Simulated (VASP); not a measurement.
# MgTl (Cmmm) in VASP: notebook

The runs below take MgTl through single point, with PBEsol.

All numbers are computed with VASP 6.6.1; they aren't measurements. Logs are shortened: lines on timing, memory, paths and dates and some standing lists are left out, and cuts for length are marked.

### Step 1. The cell of the first run

It takes space group Cmmm (No. 65, orthorhombic). The conventional cell has a = 5.044 Å, b = 5.237 Å, c = 3.635 Å, α = 90.00°, β = 90.00°, γ = 90.00°. Mg (site symmetry mmm) has 8 Tl at 3.11 to 3.19 Å and 6 Mg at 3.63 to 3.64 Å within 4.1 Å. Within 4.1 Å of Tl (site symmetry mmm) lie 8 Mg at 3.11 to 3.19 Å and 6 Tl at 3.63 to 3.64 Å.

### Step 2. Single point, PBEsol (strain +0.0375 x Voigt [0, 0, 0, 0, 0, 1])

Contents of INCAR:

```
SYSTEM = MgTl
PREC = Accurate ; ENCUT = 520
EDIFF = 1E-6 ; ISMEAR = 0
SIGMA = 0.15 ; LREAL = .FALSE.
LASPH = .TRUE. ; NELM = 100
ALGO = Normal ; ISIF = 2
LWAVE = .FALSE. ; LCHARG = .TRUE.
GGA = PS ; LELF = .TRUE.
LVHAR = .TRUE. ; NBANDS = 14
```

Contents of KPOINTS:

```
regular mesh
0
G
  14 14 14
  0 0 0
```

Contents of POSCAR:

```
MgTl
1.0
    3.6350000000      0.0681562500      0.0000000000
    0.0681562500      3.6350000000      0.0000000000
    0.0000000000      0.0000000000      3.6350000000
Mg Tl
1 1
Direct
    0.0000000000      0.0000000000      0.0000000000
    0.5000000000      0.5000000000      0.5000000000
```

Potentials or basis: VASP PAW PBE potentials, release 64 (Mg, Tl_d).

Started as:

```bash
$ cat potpaw_PBE.64/Mg/POTCAR potpaw_PBE.64/Tl_d/POTCAR > POTCAR
$ mpirun -np 1 vasp_std > vasp.out
```

OUTCAR:

```text
SYSTEM = MgTl
   PREC = Accurate
   ENCUT = 520
   EDIFF = 1E-6
   ISMEAR = 0
   LREAL = .FALSE.
   LASPH = .TRUE.
   NELM = 100
   ISIF = 2
   GGA = PS

 ion  position               nearest neighbor table
   1  0.000  0.000  0.000-   2 3.11   2 3.11   2 3.11   2 3.11   2 3.19   2 3.19   2 3.19   2 3.19

   2  0.500  0.500  0.500-   1 3.11   1 3.11   1 3.11   1 3.11   1 3.19   1 3.19   1 3.19   1 3.19

  LATTYP: Found a base centered orthorhombic cell.
 ALAT       =     5.0442788061
 B/A-ratio  =     1.0382165605
 C/A-ratio  =     0.7206183757

  Lattice vectors:

 A1 = (  -0.0681562500,  -3.6350000000,   0.0000000000)
 A2 = (   3.6350000000,   0.0681562500,   0.0000000000)
 A3 = (   0.0000000000,   0.0000000000,   3.6350000000)

Analysis of symmetry for initial positions (statically):
=====================================================================
 Subroutine PRICEL returns:
 Original cell was already a primitive cell.

 Routine SETGRP: Setting up the symmetry group for a
 base centered orthorhombic supercell.

 Subroutine GETGRP returns: Found  8 space group operations
 (whereof  8 operations were pure point group operations)
 out of a pool of  8 trial point group operations.

The static configuration has the point symmetry D_2h.

Analysis of symmetry for dynamics (positions and initial velocities):
=====================================================================
 Subroutine PRICEL returns:
 Original cell was already a primitive cell.

 Routine SETGRP: Setting up the symmetry group for a
 base centered orthorhombic supercell.

 Subroutine GETGRP returns: Found  8 space group operations
 (whereof  8 operations were pure point group operations)
 out of a pool of  8 trial point group operations.

The dynamic configuration has the point symmetry D_2h.

 Subroutine INISYM returns: Found  8 space group operations
 (whereof  8 operations are pure point group operations),
 and found     1 'primitive' translations

----------------------------------------------------------------------------------------

                                     Primitive cell

  volume of cell :      48.0132

  direct lattice vectors                    reciprocal lattice vectors
     3.635000000  0.068156250  0.000000000     0.275199914 -0.005159998  0.000000000
     0.068156250  3.635000000  0.000000000    -0.005159998  0.275199914  0.000000000
     0.000000000  0.000000000  3.635000000     0.000000000  0.000000000  0.275103164

  length of vectors
     3.635638909  3.635638909  3.635000000     0.275248284  0.275248284  0.275103164

  position of ions in fractional coordinates (direct lattice)
     0.000000000  0.000000000  0.000000000
     0.500000000  0.500000000  0.500000000

  ion indices of the primitive-cell ions
   primitive index   ion index
                 1           1
                 2           2

----------------------------------------------------------------------------------------

 KPOINTS: regular mesh

Automatic generation of k-mesh.
 Grid dimensions read from file:
 generate k-points for:   14   14   14

 Generating k-lattice:

  Cartesian coordinates                     Fractional coordinates (reciprocal lattice)
     0.019657137 -0.000368571  0.000000000     0.071428571 -0.000000000  0.000000000
    -0.000368571  0.019657137  0.000000000    -0.000000000  0.071428571  0.000000000
     0.000000000  0.000000000  0.019650226     0.000000000  0.000000000  0.071428571

  Length of vectors
     0.019660592  0.019660592  0.019650226

  Shift w.r.t. Gamma in fractional coordinates (k-lattice)
     0.000000000  0.000000000  0.000000000

 Subroutine IBZKPT returns following result:
 ===========================================

 Found    456 irreducible k-points:

 Following reciprocal coordinates:
            Coordinates               Weight
  0.000000  0.000000  0.000000      1.000000
  0.071429 -0.000000  0.000000      4.000000
  0.142857 -0.000000  0.000000      4.000000
  0.214286 -0.000000  0.000000      4.000000
  0.285714  0.000000  0.000000      4.000000
  0.357143  0.000000  0.000000      4.000000
[... 16 lines left out ...]
  0.214286  0.142857  0.000000      4.000000
  0.285714  0.142857  0.000000      4.000000
 [... further k-points ...]
   k-points           NKPTS =    456   k-points in BZ     NKDIM =    456   number of bands    NBANDS=     14
   number of dos      NEDOS =    301   number of ions     NIONS =      2
   total plane-waves  NPLWV =  21952
   dimension x,y,z NGX =    28 NGY =   28 NGZ =   28
   dimension x,y,z NGXF=    56 NGYF=   56 NGZF=   56
   ions per type =               1   1
   NGX,Y,Z   is equivalent  to a cutoff of  12.80, 12.80, 12.81 a.u.
   NGXF,Y,Z  is equivalent  to a cutoff of  25.61, 25.61, 25.61 a.u.
 SYSTEM =  MgTl
   PREC   = accura    normal or accurate (medium, high low for compatibility)
   ISTART =      0    job   : 0-new  1-cont  2-samecut
   ICHARG =      2    charge: 1-file 2-atom 10-const
   ISPIN  =      1    spin polarized calculation?
   LNONCOLLINEAR =      F non collinear calculations
   LSORBIT =      F    spin-orbit coupling
   LASPH  =      T    aspherical Exc in radial PAW
   ENCUT  =  520.0 eV  38.22 Ry    6.18 a.u.   6.76  6.76  6.76*2*pi/ulx,y,z
   NELM   =    100;   NELMIN=  2; NELMDL= -5     # of ELM steps
   EDIFF  = 0.1E-05   stopping-criterion for ELM
   LREAL  =      F    real-space projection
   EDIFFG = 0.1E-04   stopping-criterion for IOM
   NSW    =      0    number of steps for IOM
   IBRION =     -1    ionic relax: 0-MD 1-quasi-New 2-CG
   NFREE  =      0    steps in history (QN), initial steepest desc. (CG)
   ISIF   =      2    stress and relaxation
   ISYM   =      2    0-nonsym 1-usesym 2-fastsym
   POTIM  = 0.5000    time-step for ionic-motion
   TEBEG  =    0.0;   TEEND  =   0.0 temperature during run
   PSTRESS=    0.0 pullay stress
   NELECT =      15.0000    total number of electrons
   NUPDOWN=      -1.0000    fix difference up-down
   EMIN   =  10.00;   EMAX   =-10.00  energy-range for DOS
   EFERMI =   0.00;   METHOD = LEGACY
   ISMEAR =     0;   SIGMA  =   0.15  broadening in eV -4-tet -1-fermi 0-gaus
   EFERMI_NEDOS =   21; number of points for ismear=-14 and -15
   IALGO  =     38    algorithm
   IMIX   =      4    mixing-type and parameters
     AMIX     =   0.40;   BMIX     =  1.00
     AMIX_MAG =   1.60;   BMIX_MAG =  1.00
  volume/ion in A,a.u.               =      24.01       162.00
  Fermi-wavevector in a.u.,A,eV,Ry     =   1.110841  2.099184 16.789138  1.233967
  Thomas-Fermi vector in A             =   2.247397
   LORBIT       =      0    0 simple, 1 ext, 2 COOP (PROOUT), +10 PAW based schemes
   GGA     = PS    functional components
   LHFCALC =     F    Hartree Fock is set to
   AEXX    =    0.0000 exact exchange contribution
   IVDW    =     0    specifies the selected vdW correction
   LEPSILON=     F    determine dielectric tensor
   LRPA    =     F    only Hartree local field effects (RPA)
 non-spin polarized calculation
 Gauss-broadening in eV      SIGMA  =   0.15
  energy-cutoff  :      520.00
  volume of cell :       48.01
 maximum number of plane-waves:      1316
   NGX = 13   NGY = 13   NGZ = 13

 number of electron      14.9999994 magnetization

 Free energy of the ion-electron system (eV)
  ---------------------------------------------------
  ext. energy  EPLUGINS =         0.00000000
  ---------------------------------------------------
  free energy    TOTEN  =        -4.52899555 eV

  energy without entropy =       -4.52054303  energy(sigma->0) =       -4.52476929

 E-fermi :   5.4744     XC(G=0):  -9.8438

 val. band max:        5.4674244916   @ k =   0.2857   0.2143   0.0714
 cond. band min:       5.4752398646   @ k =   0.4286   0.4286   0.5000
 fundamental gap:      0.0078153730
 Fermi energy:         5.4743658000

 k-point     1 :       0.0000    0.0000    0.0000
  band No.  band energies     occupation
      1      -6.2808      2.00000
      2      -6.2792      2.00000
      3      -5.9403      2.00000
      4      -5.9282      2.00000
      5      -5.9150      2.00000
      6      -4.1377      2.00000
      7       7.7743      0.00000
      8       7.8871      0.00000
      9       8.0259      0.00000
     10       8.9026      0.00000
     11      10.7381      0.00000
     12      10.7467      0.00000
     13      18.4243      0.00000
     14      19.0956      0.00000

 k-point     2 :       0.0714   -0.0000    0.0000
  band No.  band energies     occupation
      1      -6.2787      2.00000
      2      -6.2649      2.00000
      3      -5.9437      2.00000
      4      -5.9347      2.00000
      5      -5.9176      2.00000
      6      -4.0783      2.00000
      7       6.9445      0.00000
      8       7.9552      0.00000
      9       7.9802      0.00000
     10       9.3562      0.00000
     11      10.7677      0.00000
     12      11.3694      0.00000
     13      17.6859      0.00000
     14      18.1928      0.00000

 k-point     3 :       0.1429   -0.0000    0.0000
  band No.  band energies     occupation
      1      -6.2739      2.00000
      2      -6.2251      2.00000
      3      -5.9573      2.00000
      4      -5.9529      2.00000
      5      -5.9204      2.00000
      6      -3.8990      2.00000
      7       5.5746      0.34442
      8       8.1565      0.00000
      9       8.1684      0.00000
     10       9.6857      0.00000
     11      10.8488      0.00000
     12      12.8271      0.00000
     13      16.5347      0.00000
     14      16.9348      0.00000
[... 324 lines left out ...]
 k-point    23 :       0.2143    0.1429    0.0000
  band No.  band energies     occupation
      1      -6.2336      2.00000
      2      -6.1356      2.00000
      3      -6.0167      2.00000
      4      -5.9789      2.00000
      5      -5.9435      2.00000
      6      -3.3876      2.00000
      7       4.5659      2.00000
      8       6.3329      0.00000
      9       8.7254      0.00000
     10      10.5643      0.00000
     11      12.5073      0.00000
     12      13.2958      0.00000
     13      14.5950      0.00000
     14      15.8948      0.00000

 k-point    24 :       0.2857    0.1429    0.0000
  band No.  band energies     occupation
      1      -6.2239      2.00000
      2      -6.0771      2.00000
      3      -6.0487      2.00000
      4      -6.0059      2.00000
      5      -5.9418      2.00000
      6      -2.9842      2.00000
      7       3.3023      2.00000
      8       6.7752      0.00000
      9       9.1511      0.00000
     10      10.6529      0.00000
     11      11.8526      0.00000
     12      13.2527      0.00000
     13      14.8416      0.00000
     14      15.8430      0.00000

 [... further k-points ...]
[... 5 lines left out ...]
  --------------------------------------------------------------------------------------
  -------------------------------------------------------------------------------------
  Total       -0.2091923     -0.2091923     -0.2321968     -0.0792013      0.0000000      0.0000000
  in kB       -6.9806478     -6.9806478     -7.7482958     -2.6429082      0.0000000      0.0000000
  external PRESSURE =      -7.2365305 kB  Pullay stress =       0.0000000 kB

 VOLUME and BASIS-vectors are now :
 -----------------------------------------------------------------------------
  energy-cutoff  :      520.00
  volume of cell :       48.01
      direct lattice vectors                 reciprocal lattice vectors
     3.635000000  0.068156250  0.000000000     0.275199914 -0.005159998  0.000000000
     0.068156250  3.635000000  0.000000000    -0.005159998  0.275199914  0.000000000
     0.000000000  0.000000000  3.635000000     0.000000000  0.000000000  0.275103164

 POSITION                                       TOTAL-FORCE (eV/Angst)
 -----------------------------------------------------------------------------------
      0.00000      0.00000      0.00000        -0.000000      0.000000      0.000000
      1.85158      1.85158      1.81750         0.000000      0.000000      0.000000
 -----------------------------------------------------------------------------------
    total drift:                                0.000000      0.000000      0.000000

  FREE ENERGIE OF THE ION-ELECTRON SYSTEM (eV)
  ---------------------------------------------------
  free  energy   TOTEN  =        -4.5289955518 eV

  energy  without entropy=       -4.5205430322  energy(sigma->0) =       -4.52476929
```

It took 3.3 min on 1 thread of Intel Xeon Platinum 8375C at 2.90GHz (Ice Lake), shared host; peak memory 0.43 GiB.

Results:

* Free energy: -4.5290 eV
* Pressure: -0.7 GPa
* Band gap on the k mesh: zero (an odd number of electrons rules out a gap without spin polarisation)

Caveat: the cell differs from its parent crystal (strain +0.0375 x Voigt [0, 0, 0, 0, 0, 1]); the PAW data sets were made with another functional, which shifts forces and pressure a little; spin-orbit coupling is left out, which moves the levels of the heavy elements.

(Continued in part 2 of 2.)
